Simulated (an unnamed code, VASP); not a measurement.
# PtSe2 (Sudovikovite) in two plane-wave programs, part 2 of 2

One calculation is typed for both programs; each brings its own data sets. How far apart do they land? The cell is taken from a series of runs on this material, whose earlier steps may have relaxed, scaled, displaced or heated it; both programs get it as it stands.

VASP 6.6.1 and the unnamed code.

So far: The starting structure; the unnamed code: zone-centre phonons, PBE with D3(BJ).

## Step 3: VASP: zone-centre phonons, PBE with D3(BJ)

Level of this step: PBE with D3(BJ); plane waves and PAW (Se, Pt) (VASP).

The same cell, functional, mesh and smearing now go to VASP, with its own data sets.

Lines of VASP's logs that name or quote its potential files are left out.

Contents of INCAR:

```
SYSTEM = PtSe2
PREC = Accurate
ENCUT = 500
EDIFF = 1E-08
NELM = 120
ISMEAR = 1
SIGMA = 0.2
LREAL = .FALSE.
ALGO = Normal
GGA = PE
IVDW = 12
NBANDS = 17
LASPH = .TRUE.
LORBIT = 11
LWAVE = .FALSE.
LCHARG = .FALSE.
ISIF = 2
IBRION = 6
NFREE = 2
POTIM = 0.015
NSW = 1
GGA_COMPAT = .FALSE.
KPAR = 2
```

Contents of POSCAR:

```
PtSe2
1.0
    3.8473025823      0.0000000000      0.0000000000
   -1.9236512912      3.3318617723      0.0000000000
    0.0000000000      0.0000000000      4.6934144243
Se Pt
2 1
Direct
    0.3333333333      0.6666666667      0.2640565308
    0.6666666667      0.3333333333      0.7359434692
    0.0000000000      0.0000000000      0.0000000000
```

Contents of KPOINTS:

```
Automatic mesh
0
Gamma
15 15 10
0 0 0
```

Potentials, in the order of the species: Se and Pt (PBE family, release 64).

The run is started by

```bash
$ mpirun -np 2 vasp_std
```

Numbers of over 12 decimals in the logs are rounded to 6 here.

Log:

```text
[banner, memory and clock lines left out]
running    2 mpi-ranks, on    1 nodes
 distrk:  each k-point on    1 cores,    2 groups
 distr:  one band on    1 cores,    1 groups

 POSCAR found type information on POSCAR SePt
 POSCAR found :  2 types and       3 ions
 LDA part: xc-table for (Slater+PW92), standard interpolation
 POSCAR, INCAR and KPOINTS ok, starting setup
 FFT: planning ... GRIDC
 FFT: planning ... GRID_SOFT
 FFT: planning ... GRID
 WAVECAR not read
 entering main loop
       N       E                     dE             d eps       ncg     rms          rms(c)
DAV:   1     0.107854043265E+03    0.10785E+03   -0.99366E+03  8220   0.111E+03
DAV:   2    -0.101868817705E+02   -0.11804E+03   -0.11453E+03 10141   0.215E+02
DAV:   3    -0.148717654223E+02   -0.46849E+01   -0.46542E+01  9858   0.437E+01
DAV:   4    -0.149052615604E+02   -0.33496E-01   -0.33482E-01 10406   0.401E+00
DAV:   5    -0.149056075447E+02   -0.34598E-03   -0.34597E-03 10326   0.387E-01    0.115E+01
DAV:   6    -0.144373855590E+02    0.46822E+00   -0.48617E+00  8246   0.194E+01    0.765E+00
DAV:   7    -0.142003014359E+02    0.23708E+00   -0.91549E-01  8248   0.934E+00    0.366E+00
DAV:   8    -0.141884824755E+02    0.11819E-01   -0.62005E-02  8841   0.164E+00    0.835E-01
DAV:   9    -0.141856088370E+02    0.28736E-02   -0.87893E-03  9553   0.898E-01    0.202E-01
DAV:  10    -0.141857172074E+02   -0.10837E-03   -0.13332E-03  9362   0.221E-01    0.361E-02
DAV:  11    -0.141857218233E+02   -0.46158E-05   -0.39551E-05 10765   0.535E-02    0.249E-02
DAV:  12    -0.141857213836E+02    0.43967E-06   -0.76129E-06  8754   0.203E-02    0.310E-03
DAV:  13    -0.141857216028E+02   -0.21916E-06   -0.64654E-07 11229   0.485E-03    0.121E-03
DAV:  14    -0.141857216845E+02   -0.81774E-07   -0.78594E-08  8859   0.215E-03    0.621E-04
DAV:  15    -0.141857217292E+02   -0.44616E-07   -0.67740E-09  7714   0.626E-04    0.909E-05
DAV:  16    -0.141857217298E+02   -0.60209E-09   -0.85938E-10  4452   0.219E-04
   1 F= -.15637566E+02 E0= -.15637753E+02  d E =0.561224E-03
[... from here on, the cycles between the ionic steps are left out ...]
   2 F= -.15636809E+02 E0= -.15636997E+02  d E =0.565392E-03
   3 F= -.15636809E+02 E0= -.15636997E+02  d E =0.565365E-03
   4 F= -.15636573E+02 E0= -.15636806E+02  d E =0.697784E-03
   5 F= -.15636445E+02 E0= -.15636590E+02  d E =0.435209E-03
   6 F= -.15636087E+02 E0= -.15636277E+02  d E =0.569362E-03
   7 F= -.15636087E+02 E0= -.15636277E+02  d E =0.569358E-03
   8 F= -.15635956E+02 E0= -.15636141E+02  d E =0.557498E-03
 Finite differences progress:
  Degree of freedom:   4/  4
  Displacement:        1/  2
  Total:               7/  8
 bond charge predicted
       N       E                     dE             d eps       ncg     rms          rms(c)
DAV:   1    -0.141787371682E+02    0.53756E-02   -0.49179E+00  8108   0.114E+01    0.306E-01
DAV:   2    -0.141848049510E+02   -0.60678E-02   -0.60584E-02  9030   0.173E+00    0.203E-01
DAV:   3    -0.141844310896E+02    0.37386E-03   -0.12460E-03 10454   0.238E-01    0.153E-01
DAV:   4    -0.141841191122E+02    0.31198E-03   -0.19404E-03  8585   0.230E-01    0.331E-02
DAV:   5    -0.141841212602E+02   -0.21481E-05   -0.57650E-05  9352   0.590E-02    0.208E-02
DAV:   6    -0.141841145149E+02    0.67454E-05   -0.13922E-05  8735   0.258E-02    0.100E-02
DAV:   7    -0.141841129689E+02    0.15460E-05   -0.20176E-05  9513   0.233E-02    0.388E-03
DAV:   8    -0.141841127469E+02    0.22200E-06   -0.11119E-06  8613   0.631E-03    0.125E-03
DAV:   9    -0.141841127443E+02    0.25955E-08   -0.16694E-07 10112   0.223E-03    0.387E-04
DAV:  10    -0.141841127473E+02   -0.30227E-08   -0.14865E-08  5353   0.771E-04
   9 F= -.15635956E+02 E0= -.15636141E+02  d E =0.557508E-03
 Finite differences progress:
  Degree of freedom:   4/  4
  Displacement:        2/  2
  Total:               8/  8
```

From OUTCAR (step 3):

```text
ion  position               nearest neighbor table
   1  0.333  0.667  0.264-   3 2.54   3 2.54   3 2.54
   2  0.667  0.333  0.736-   3 2.54   3 2.54   3 2.54
   3  0.000  0.000  0.000-   1 2.54   2 2.54   2 2.54   1 2.54   2 2.54   1 2.54

  LATTYP: Found a hexagonal cell.
 ALAT       =     3.8473025823
 C/A-ratio  =     1.2199233941

 Subroutine GETGRP returns: Found 12 space group operations
 (whereof 12 operations were pure point group operations)

The static configuration has the point symmetry D_3d.

 Found    238 irreducible k-points:

   k-points           NKPTS =    238   k-points in BZ     NKDIM =    238   number of bands    NBANDS=     17

   dimension x,y,z NGX =    28 NGY =   28 NGZ =   36
   dimension x,y,z NGXF=    56 NGYF=   56 NGZF=   72

   ENCUT  =  500.0 eV  36.75 Ry    6.06 a.u.   7.01  7.01  8.56*2*pi/ulx,y,z

   NELECT =      22.0000    total number of electrons

 k-points in reciprocal lattice and weights: Automatic mesh
   0.00000000  0.00000000  0.00000000       0.000
   0.06666667  0.00000000  0.00000000       0.003
   0.13333333  0.00000000  0.00000000       0.003
   0.20000000  0.00000000  0.00000000       0.003
   0.26666667  0.00000000  0.00000000       0.003
   0.33333333  0.00000000  0.00000000       0.003
   0.40000000  0.00000000  0.00000000       0.003
   0.46666667  0.00000000  0.00000000       0.003
   0.06666667  0.06666667  0.00000000       0.003
[...]
0.33333333  0.26666667  0.50000000       0.005
   0.33333333  0.33333333  0.50000000       0.001

 Edisp (eV)   -1.45184

 average (electrostatic) potential at core
       1 -52.7416       2 -52.7674       3 -68.4139

 E-fermi :   6.4836

 k-point     1 :       0.0000    0.0000    0.0000
  band No.  band energies     occupation
    ...
      6       2.8544      2.00000
      7       2.8544      2.00000
      8       4.2394      2.00000
      9       5.4424      2.00000
     10       5.4424      2.00000
     11       7.3539     -0.00000
     12       7.4895     -0.00000
     13       7.4895     -0.00000
     14       9.7598     -0.00000
     15      10.3878     -0.00000
    ...

 k-point     2 :       0.0667    0.0000    0.0000
  band No.  band energies     occupation
    ...
      6       2.7947      2.00000
      7       2.8194      2.00000
      8       4.1148      2.00000
      9       5.2364      2.00000
     10       5.3554      2.00000
     11       6.8451     -0.02830
     12       7.5674     -0.00000
     13       7.8735     -0.00000
     14      10.0640     -0.00000
     15      10.6709      0.00000
    ...

 k-point     3 :       0.1333    0.0000    0.0000
  band No.  band energies     occupation
    ...
      7       2.7274      2.00000
      8       3.7484      2.00000
      9       4.8959      2.00000
     10       5.1177      2.00000
     11       6.2656      2.06426
     12       7.7776     -0.00000
     13       8.0949     -0.00000
     14      10.7423      0.00000
     15      11.3441      0.00000
     16      13.1729      0.00000
    ...

 Edisp (eV)   -1.45184

  Total      -1.42768    -1.42768    -0.01124     0.00000     0.00000    -0.00000
  in kB     -38.01979   -38.01979    -0.29923     0.00000     0.00000    -0.00000
  external pressure =      -25.45 kB  Pullay stress =        0.00 kB

  energy-cutoff  :      500.00
  volume of cell :       60.16
      direct lattice vectors                 reciprocal lattice vectors
     3.847302582  0.000000000  0.000000000     0.259922369  0.150066249  0.000000000
    -1.923651291  3.331861772  0.000000000     0.000000000  0.300132499  0.000000000
     0.000000000  0.000000000  4.693414424     0.000000000  0.000000000  0.213064501

 POSITION                                       TOTAL-FORCE (eV/Angst)
 -----------------------------------------------------------------------------------
     -0.00000      2.22124      1.23933         0.000000     -0.000000     -0.101687
      1.92365      1.11062      3.45409         0.000000     -0.000000     -0.113014
      0.00000      0.00000     -0.01500        -0.000000      0.000000      0.214701
 -----------------------------------------------------------------------------------
    total drift:                               -0.000000      0.000000      0.000088

  FREE ENERGIE OF THE ION-ELECTRON SYSTEM (eV)
  ---------------------------------------------------
  free  energy   TOTEN  =       -15.6359556189 eV

  energy  without entropy=      -15.6365131270  energy(sigma->0) =      -15.63614145

 Eigenvectors and eigenvalues of the dynamical matrix
 ----------------------------------------------------

   1 f  =    6.330977 THz    39.778703 2PiTHz  211.178670 cm-1    26.182806 meV
             X         Y         Z           dx          dy          dz
     -0.000000  2.221241  1.239327     0.000000   -0.000000    0.525651
      1.923651  1.110621  3.454088     0.000000   -0.000000    0.525651
      0.000000  0.000000  0.000000    -0.000000    0.000000   -0.668866

   2 f  =    6.066773 THz    38.118659 2PiTHz  202.365762 cm-1    25.090145 meV
             X         Y         Z           dx          dy          dz
     -0.000000  2.221241  1.239327     0.428046   -0.305006   -0.000000
      1.923651  1.110621  3.454088     0.428046   -0.305006    0.000000
      0.000000  0.000000  0.000000    -0.544794    0.388195    0.000000

   3 f  =    6.066773 THz    38.118659 2PiTHz  202.365762 cm-1    25.090145 meV
             X         Y         Z           dx          dy          dz
     -0.000000  2.221241  1.239327     0.305006    0.428046    0.000000
      1.923651  1.110621  3.454088     0.305006    0.428046   -0.000000
      0.000000  0.000000  0.000000    -0.388195   -0.544794   -0.000000

   4 f  =    6.001517 THz    37.708643 2PiTHz  200.189055 cm-1    24.820268 meV
             X         Y         Z           dx          dy          dz
     -0.000000  2.221241  1.239327    -0.000000    0.000000   -0.707107
      1.923651  1.110621  3.454088    -0.000000    0.000000    0.707107
      0.000000  0.000000  0.000000     0.000000   -0.000000   -0.000000

   5 f  =    4.617911 THz    29.015189 2PiTHz  154.036922 cm-1    19.098136 meV
             X         Y         Z           dx          dy          dz
     -0.000000  2.221241  1.239327    -0.575866    0.410339   -0.000000
      1.923651  1.110621  3.454088     0.575866   -0.410339    0.000000
      0.000000  0.000000  0.000000    -0.000000   -0.000000   -0.000000

   6 f  =    4.617911 THz    29.015189 2PiTHz  154.036922 cm-1    19.098136 meV
             X         Y         Z           dx          dy          dz
     -0.000000  2.221241  1.239327     0.410339    0.575866   -0.000000
      1.923651  1.110621  3.454088    -0.410339   -0.575866    0.000000
      0.000000  0.000000  0.000000    -0.000000    0.000000    0.000000

   7 f/i=    0.000102 THz     0.000642 2PiTHz    0.003406 cm-1     0.000422 meV
             X         Y         Z           dx          dy          dz
     -0.000000  2.221241  1.239327    -0.000000    0.000000    0.472960
      1.923651  1.110621  3.454088    -0.000000    0.000000    0.472960
      0.000000  0.000000  0.000000    -0.000000    0.000000    0.743383

   8 f/i=    0.000796 THz     0.005001 2PiTHz    0.026552 cm-1     0.003292 meV
             X         Y         Z           dx          dy          dz
     -0.000000  2.221241  1.239327     0.472927   -0.009402    0.000000
      1.923651  1.110621  3.454088     0.472927   -0.009402    0.000000
      0.000000  0.000000  0.000000     0.743159   -0.014775    0.000000

   9 f/i=    0.000796 THz     0.005001 2PiTHz    0.026552 cm-1     0.003292 meV
             X         Y         Z           dx          dy          dz
     -0.000000  2.221241  1.239327     0.009402    0.472927   -0.000000
      1.923651  1.110621  3.454088     0.009402    0.472927   -0.000000
      0.000000  0.000000  0.000000     0.014775    0.743159   -0.000000

 ELASTIC MODULI CONTR FROM IONIC RELAXATION (kBar)
 Direction    XX          YY          ZZ          XY          YZ          ZX
 --------------------------------------------------------------------------------
 XX        -434.6727   -302.7906   -408.2133      0.0000    163.4763     -0.0000
 YY        -302.7906   -434.6727   -408.2133      0.0000   -163.4763      0.0000
 ZZ        -408.2133   -408.2133   -451.9224      0.0000      0.0000     -0.0000
 XY           0.0000      0.0000      0.0000    -65.9411      0.0000    163.4764
 YZ         163.4763   -163.4763      0.0000      0.0000   -405.2786      0.0000
 ZX          -0.0000      0.0000     -0.0000    163.4764      0.0000   -405.2793
 --------------------------------------------------------------------------------

 total charge
# of ion       s       p       d       tot
------------------------------------------
    1        1.490   2.200   0.068   3.758
    2        1.490   2.200   0.068   3.758
    3        0.662   0.643   8.016   9.321
--------------------------------------------------
tot          3.641   5.043   8.153  16.837

[... 3 further parts left out ...]
```

The last energy, forces, stress and levels in OUTCAR belong to the last displaced cell, not to the cell of POSCAR.

Levels, forces or a CONTCAR printed for this step are those of its last displaced cell, not of the structure at rest.

## Step 4: Differences

Known differences besides the potentials themselves: the data sets hold 50 valence electrons in the unnamed code (on its PAW soft_1 files) and 22 in VASP; the cutoff is 420 eV in the unnamed code and 500 eV in VASP; the unnamed code takes the dispersion share of the force constants at frozen C6 weights, VASP differentiates the full forces; VASP uses finite displacements, the unnamed code perturbation theory. Total energies have different zeros and are not compared.

The two programs side by side:

```csv
quantity,unnamed code,VASP,difference
optical mode 1 to 2 (cm⁻¹),154.1,154.0,+0.05 %
optical mode 3 (cm⁻¹),200.2,200.2,+0.01 %
optical mode 4 to 5 (cm⁻¹),201.8,202.4,-0.26 %
optical mode 6 (cm⁻¹),211.0,211.2,-0.10 %
```

Modes are paired by rising frequency, not by their patterns, so a pair may set unlike modes beside each other; they are those without the splitting of longitudinal modes.

## Step 5: Results

```
r.m.s. difference of the optical zone-centre modes, each program's sorted by frequency (zone-centre phonons, PBE with D3(BJ)) : 0.32 cm⁻¹
```

What this shows: The r.m.s. difference of the optical zone-centre modes, each program's sorted by frequency is 0.32 cm⁻¹ (zone-centre phonons, PBE with D3(BJ)). The data sets hold unlike numbers of valence electrons (50 in the unnamed code and 22 in VASP), so part of the differences may come from the potentials. Such differences can come from data sets, numerical settings and the points named under the comparisons, not from the functional's error against experiment.

[Lines on the potential files, build, host, timing and source positions are cut from VASP's logs without a mark.]

[Logs are printed without paths, hosts, clocks, repeated set-up lines and the standing remarks that a program may print on its own settings, such as how far it seeks lower states.]

[Hosts, paths, dates, database ids (printed as entryN), source tags and the programs' standing remarks are cut or masked in the printed files.]

[VASP runs that did not converge can be left out without a line of their own.]
